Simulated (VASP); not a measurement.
# Te4Pt3: how numerical settings change the zone-centre modes, part 3 of 3

Aim: test the modes of Te4Pt3 against the numerical settings. The starting structure is a measured crystal structure from the Crystallography Open Database.

VASP 6.6.1.

Results so far: reference Eg (3) 181.3 cm⁻¹; a 5×5×5 mesh Eg (3) 179.4 cm⁻¹.

## (4) Modes with a cutoff of 230 eV

Level of this step: LDA; plane waves and PAW (Pt, Te) (VASP).

Against step 2 the input has ENCUT = 230.

INCAR reads:

```
SYSTEM = Te4Pt3
PREC = Accurate
ENCUT = 230
EDIFF = 1E-08
NELM = 100
ISMEAR = 0
SIGMA = 0.05
LREAL = .FALSE.
ALGO = Normal
GGA = CA
NBANDS = 34
LASPH = .TRUE.
LORBIT = 11
LWAVE = .FALSE.
LCHARG = .FALSE.
KPAR = 8
IBRION = 6
NFREE = 2
POTIM = 0.015
NSW = 1
ISIF = 2
```

POSCAR reads:

```
Te4Pt3
1.0
    3.9716359919      0.0000000000      0.0000000000
   -1.9858179959     -3.4395376636      0.0000000000
    0.0000000000      2.2930251090    -11.6217128799
Pt Te
3 4
Direct
    0.1462320466      0.2924640932      0.4386961397
    0.8537679534      0.7075359068      0.5613038603
    0.0000000000      0.0000000000      0.0000000000
    0.2942100851      0.5884201701      0.8826302552
    0.7057899149      0.4115798299      0.1173697448
    0.4448140846      0.8896281691      0.3344422537
    0.5551859154      0.1103718309      0.6655577463
```

KPOINTS reads:

```
Automatic mesh
0
Gamma
8 8 8
0 0 0
```

The projector-augmented-wave data sets are Pt and Te (LDA family, release 64).

Launch:

```
> mpirun -np 8 vasp_std
```

Log:

```text
[... set-up lines as in an earlier step ...]
 entering main loop
       N       E                     dE             d eps       ncg     rms          rms(c)
DAV:   1     0.174150899829E+03    0.17415E+03   -0.14375E+04  4508   0.702E+02
DAV:   2    -0.317952895440E+02   -0.20595E+03   -0.19935E+03  5400   0.179E+02
DAV:   3    -0.415714780057E+02   -0.97762E+01   -0.95941E+01  5296   0.397E+01
DAV:   4    -0.417372608268E+02   -0.16578E+00   -0.16538E+00  5276   0.568E+00
[...]
DAV:  16    -0.404898020553E+02    0.31098E-07   -0.10314E-07  4658   0.208E-03    0.184E-03
DAV:  17    -0.404898020427E+02    0.12598E-07   -0.42506E-08  4036   0.121E-03    0.570E-04
DAV:  18    -0.404898020384E+02    0.43337E-08   -0.47383E-09  2386   0.347E-04
   1 F= -.40489802E+02 E0= -.40488354E+02  d E =-.289652E-02
[... from here on, the cycles between the ionic steps are left out ...]
   2 F= -.40488438E+02 E0= -.40487001E+02  d E =-.287395E-02
   3 F= -.40488438E+02 E0= -.40487001E+02  d E =-.287396E-02
   4 F= -.40488477E+02 E0= -.40487012E+02  d E =-.292970E-02
   5 F= -.40488660E+02 E0= -.40487229E+02  d E =-.286213E-02
   6 F= -.40488351E+02 E0= -.40486902E+02  d E =-.289844E-02
   7 F= -.40488351E+02 E0= -.40486902E+02  d E =-.289842E-02
   8 F= -.40488430E+02 E0= -.40486981E+02  d E =-.289855E-02
   9 F= -.40488430E+02 E0= -.40486981E+02  d E =-.289855E-02
  10 F= -.40489032E+02 E0= -.40487579E+02  d E =-.290463E-02
  11 F= -.40489032E+02 E0= -.40487579E+02  d E =-.290464E-02
  12 F= -.40488879E+02 E0= -.40487443E+02  d E =-.287224E-02
  13 F= -.40488686E+02 E0= -.40487228E+02  d E =-.291534E-02
  14 F= -.40488969E+02 E0= -.40487520E+02  d E =-.289841E-02
  15 F= -.40488969E+02 E0= -.40487520E+02  d E =-.289840E-02
  16 F= -.40488885E+02 E0= -.40487454E+02  d E =-.286178E-02
  17 F= -.40488857E+02 E0= -.40487395E+02  d E =-.292289E-02
 Finite differences progress:
  Degree of freedom:   8/  8
  Displacement:        2/  2
  Total:              16/ 16
```

Run time: 5.4 min. Hardware: 8 MPI ranks of AMD EPYC 7R43, shared host; peak memory 5 GiB.

Parts of OUTCAR (step 4):

```text
  Total       -0.9993475     -0.9993475     -1.0797394      0.0000000     -0.0000000      0.0000000
  in kB      -10.0852688    -10.0852688    -10.8965721      0.0000000     -0.0000000      0.0000000
  external PRESSURE =     -10.3557032 kB  Pullay stress =       0.0000000 kB

 POSITION                                       TOTAL-FORCE (eV/Angst)
 -----------------------------------------------------------------------------------
      0.00000     -0.00000     -5.09840         0.000000     -0.000000     -0.081482
      1.98582     -1.14651     -6.52331         0.000000     -0.000000     -0.008115
      0.00000      0.00000      0.00000         0.000000     -0.000000     -0.003334
      0.00000      0.00000    -10.25768        -0.000000      0.000000      0.005473
      1.98582     -1.14651     -1.36404         0.000000     -0.000000     -0.013996
      0.00000     -2.29303     -3.90179        -0.000000      0.000000      0.126101
      1.98582      1.14651     -7.73492         0.000000     -0.000000     -0.024647
 -----------------------------------------------------------------------------------
    total drift:                               -0.000000      0.000001     -0.000084

  FREE ENERGIE OF THE ION-ELECTRON SYSTEM (eV)
  ---------------------------------------------------
  free  energy   TOTEN  =       -40.4888568743 eV

  energy  without entropy=      -40.4859339870  energy(sigma->0) =      -40.48739543

[... 1 part as in an earlier step ...]

[... 2 further parts left out ...]
[key lines of the parts left out:]
E-fermi :   8.8006
```

With a cutoff of 230 eV the modes are at the top Eg (3) 180.9, Eu (3) 178.5 cm⁻¹, at the bottom A2u (1) 50.9, Eu (1) 36.0 cm⁻¹, with 8 more of the listed ones between; the largest shift is -0.4 cm⁻¹, in Eg (3), from the reference.

## (5) Modes with a 10×10×10 mesh

Against step 2 the input has a 10×10×10 mesh.

Edit INCAR of step 4 so:

```diff
@@ -2,3 +2,3 @@
 PREC = Accurate
-ENCUT = 230
+ENCUT = 450
 EDIFF = 1E-08
```

POSCAR is that of step 4.

KPOINTS reads:

```
Automatic mesh
0
Gamma
10 10 10
0 0 0
```

Launch:

```
> mpirun -np 8 vasp_std
```

Log:

```text
[... set-up lines as in an earlier step ...]
 entering main loop
       N       E                     dE             d eps       ncg     rms          rms(c)
DAV:   1     0.275317666137E+03    0.27532E+03   -0.21645E+04  7896   0.124E+03
DAV:   2    -0.249288740391E+02   -0.30025E+03   -0.29032E+03  9428   0.240E+02
DAV:   3    -0.414444390547E+02   -0.16516E+02   -0.16200E+02  9610   0.550E+01
DAV:   4    -0.417530777817E+02   -0.30864E+00   -0.30759E+00  9348   0.832E+00
[...]
DAV:  15    -0.405077551967E+02    0.82187E-07   -0.58900E-07  9120   0.496E-03    0.358E-03
DAV:  16    -0.405077551619E+02    0.34783E-07   -0.12494E-07  8346   0.254E-03    0.212E-03
DAV:  17    -0.405077551523E+02    0.95588E-08   -0.50781E-08  7964   0.131E-03
   1 F= -.40507755E+02 E0= -.40506034E+02  d E =-.344196E-02
[... from here on, the cycles between the ionic steps are left out ...]
   2 F= -.40506360E+02 E0= -.40504643E+02  d E =-.343420E-02
   3 F= -.40506360E+02 E0= -.40504643E+02  d E =-.343422E-02
   4 F= -.40506771E+02 E0= -.40505128E+02  d E =-.328678E-02
   5 F= -.40506303E+02 E0= -.40504498E+02  d E =-.361115E-02
   6 F= -.40506320E+02 E0= -.40504602E+02  d E =-.343477E-02
   7 F= -.40506320E+02 E0= -.40504602E+02  d E =-.343476E-02
   8 F= -.40506386E+02 E0= -.40504665E+02  d E =-.344280E-02
   9 F= -.40506386E+02 E0= -.40504665E+02  d E =-.344281E-02
  10 F= -.40506999E+02 E0= -.40505281E+02  d E =-.343666E-02
  11 F= -.40506999E+02 E0= -.40505281E+02  d E =-.343663E-02
  12 F= -.40506731E+02 E0= -.40504970E+02  d E =-.352233E-02
  13 F= -.40506767E+02 E0= -.40505080E+02  d E =-.337266E-02
  14 F= -.40506934E+02 E0= -.40505218E+02  d E =-.343073E-02
  15 F= -.40506934E+02 E0= -.40505218E+02  d E =-.343072E-02
  16 F= -.40506423E+02 E0= -.40504620E+02  d E =-.360460E-02
  17 F= -.40507228E+02 E0= -.40505570E+02  d E =-.331644E-02
 Finite differences progress:
  Degree of freedom:   8/  8
  Displacement:        2/  2
  Total:              16/ 16
```

Run time: 31 min. Hardware: 8 MPI ranks; peak memory 20 GiB.

OUTCAR, selected parts (step 5):

```text
  Total        0.1264960      0.1264960      0.1821006     -0.0000000      0.0000000     -0.0000000
  in kB        1.2765795      1.2765795      1.8377326     -0.0000000      0.0000000     -0.0000000
  external PRESSURE =       1.4636305 kB  Pullay stress =       0.0000000 kB

 POSITION                                       TOTAL-FORCE (eV/Angst)
 -----------------------------------------------------------------------------------
      0.00000     -0.00000     -5.09840         0.000000     -0.000000     -0.058982
      1.98582     -1.14651     -6.52331         0.000000     -0.000000     -0.032089
      0.00000      0.00000      0.00000         0.000000     -0.000000     -0.004292
      0.00000      0.00000    -10.25768         0.000000     -0.000000     -0.002056
      1.98582     -1.14651     -1.36404         0.000000     -0.000000     -0.007109
      0.00000     -2.29303     -3.90179        -0.000000      0.000000      0.098524
      1.98582      1.14651     -7.73492        -0.000000      0.000000      0.006004
 -----------------------------------------------------------------------------------
    total drift:                               -0.000000      0.000001      0.000050

  FREE ENERGIE OF THE ION-ELECTRON SYSTEM (eV)
  ---------------------------------------------------
  free  energy   TOTEN  =       -40.5072277487 eV

  energy  without entropy=      -40.5039113085  energy(sigma->0) =      -40.50556953

[... 1 part as in an earlier step ...]

[... 2 further parts left out ...]
[key lines of the parts left out:]
E-fermi :   8.8213
```

With a 10×10×10 mesh the modes are at the top Eg (3) 183.1, Eu (3) 177.3 cm⁻¹, at the bottom A2u (1) 51.9, Eu (1) 34.6 cm⁻¹, with 8 more of the listed ones between; the largest shift is -2.8 cm⁻¹, in A1g (3), from the reference.

## (6) Modes with a smearing width of 0.02 eV

Against step 2 the input has SIGMA = 0.02.

Edit INCAR of step 5 so:

```diff
@@ -6,3 +6,3 @@
 ISMEAR = 0
-SIGMA = 0.05
+SIGMA = 0.02
 LREAL = .FALSE.
```

POSCAR is that of step 5.

KPOINTS reads:

```
Automatic mesh
0
Gamma
8 8 8
0 0 0
```

Launch:

```
> mpirun -np 8 vasp_std
```

Log:

```text
[... set-up lines as in an earlier step ...]
 entering main loop
       N       E                     dE             d eps       ncg     rms          rms(c)
DAV:   1     0.274661876216E+03    0.27466E+03   -0.21537E+04  4436   0.123E+03
DAV:   2    -0.251005600846E+02   -0.29976E+03   -0.28971E+03  5280   0.241E+02
DAV:   3    -0.414458563786E+02   -0.16345E+02   -0.16006E+02  5352   0.547E+01
DAV:   4    -0.417513997422E+02   -0.30554E+00   -0.30448E+00  5356   0.831E+00
[...]
DAV:  15    -0.405067624144E+02    0.12748E-06   -0.53102E-07  5090   0.476E-03    0.329E-03
DAV:  16    -0.405067623942E+02    0.20267E-07   -0.10095E-07  4674   0.233E-03    0.190E-03
DAV:  17    -0.405067623853E+02    0.89035E-08   -0.41055E-08  3854   0.118E-03
   1 F= -.40506762E+02 E0= -.40506464E+02  d E =-.596663E-03
[... from here on, the cycles between the ionic steps are left out ...]
   2 F= -.40505425E+02 E0= -.40505158E+02  d E =-.533999E-03
   3 F= -.40505425E+02 E0= -.40505158E+02  d E =-.533983E-03
   4 F= -.40505538E+02 E0= -.40505253E+02  d E =-.570219E-03
   5 F= -.40505522E+02 E0= -.40505229E+02  d E =-.585861E-03
   6 F= -.40505305E+02 E0= -.40505007E+02  d E =-.596038E-03
   7 F= -.40505305E+02 E0= -.40505007E+02  d E =-.596034E-03
   8 F= -.40505386E+02 E0= -.40505087E+02  d E =-.597556E-03
   9 F= -.40505386E+02 E0= -.40505087E+02  d E =-.597555E-03
  10 F= -.40505987E+02 E0= -.40505691E+02  d E =-.592732E-03
  11 F= -.40505987E+02 E0= -.40505691E+02  d E =-.592742E-03
  12 F= -.40505780E+02 E0= -.40505491E+02  d E =-.579256E-03
  13 F= -.40505724E+02 E0= -.40505437E+02  d E =-.574890E-03
[...]
hard stop encountered!  aborting job ...
[...]
|     The electronic self-consistency was not achieved in the given           |
[...]
soft stop encountered!  aborting job ...
  14 F= -.40505328E+02 E0= -.40505040E+02  d E =-.577105E-03
 deleting file STOPCAR
```

Elapsed: 23 min, on 8 MPI ranks; peak memory 11 GiB.

The run was stopped at its time limit.

## (7) Comparison

| run | ended | Eg (3) | Eu (3) | A2u (3) | A1g (3) | A1g (1) | Eg (1) | A2u (1) | Eu (1) | core minutes |
| --- | --- | --- | --- | --- | --- | --- | --- | --- | --- | --- |
| reference | converged | 181.3 | 178.8 | 171.3 | 169.0 | 119.4 | 91.6 | 50.9 | 35.8 | 130.0 |
| a 5×5×5 mesh | converged | 179.4 | 175.1 | 171.4 | 171.1 | 118.0 | 86.6 | 50.7 | 31.1 | 38.9 |
| a cutoff of 230 eV | converged | 180.9 | 178.5 | 171.1 | 168.7 | 119.0 | 91.3 | 50.9 | 36.0 | 43.5 |
| a 10×10×10 mesh | converged | 183.1 | 177.3 | 170.6 | 166.2 | 118.7 | 90.8 | 51.9 | 34.6 | 250.0 |
| a smearing width of 0.02 eV | cut off by time | - | - | - | - | - | - | - | - | 181.0 |

Modes are in cm⁻¹, degenerate ones as one, matched between runs by symmetry and order. A number in brackets counts the listed modes of one symmetry from the lowest. The symmetry labels come from an automatic analysis and can be wrong where levels nearly coincide. Between the highest four and the lowest four, 4 more are left out. Core minutes are wall time times ranks of the run shown, on a shared host.

## (8) What came out

```json
{
 "Eg (3), reference": "181.3 cm⁻¹",
 "Eu (1), reference": "35.8 cm⁻¹",
 "Eg (3), a 5×5×5 mesh": "179.4 cm⁻¹",
 "Eu (1), a 5×5×5 mesh": "31.1 cm⁻¹",
 "Eg (3), a cutoff of 230 eV": "180.9 cm⁻¹",
 "Eu (1), a cutoff of 230 eV": "36.0 cm⁻¹",
 "Eg (3), a 10×10×10 mesh": "183.1 cm⁻¹",
 "Eu (1), a 10×10×10 mesh": "34.6 cm⁻¹"
}
```

**Reading.** The largest change comes with a 5×5×5 mesh: -9.4 cm⁻¹ in Eu (2). On finer settings the modes change by up to -2.8 cm⁻¹ in A1g (3) with a 10×10×10 mesh. These runs have no gap; if the crystal is a semiconductor, they miss the splitting of its polar modes and hang more on mesh and smearing. Other changes move the modes by more: -9.4 cm⁻¹ in Eu (2) with a 5×5×5 mesh. No result to use came from a smearing width of 0.02 eV. Further runs on this material are not shown.

[Lines on the potential files, build, host, timing and source positions are cut from VASP's logs without a mark.]

[Logs are printed without paths, hosts, clocks, repeated set-up lines and the standing remarks that a program may print on its own settings, such as how far it seeks lower states.]

[Hosts, paths, dates, database ids (printed as entryN), source tags and the programs' standing remarks are cut or masked in the printed files.]
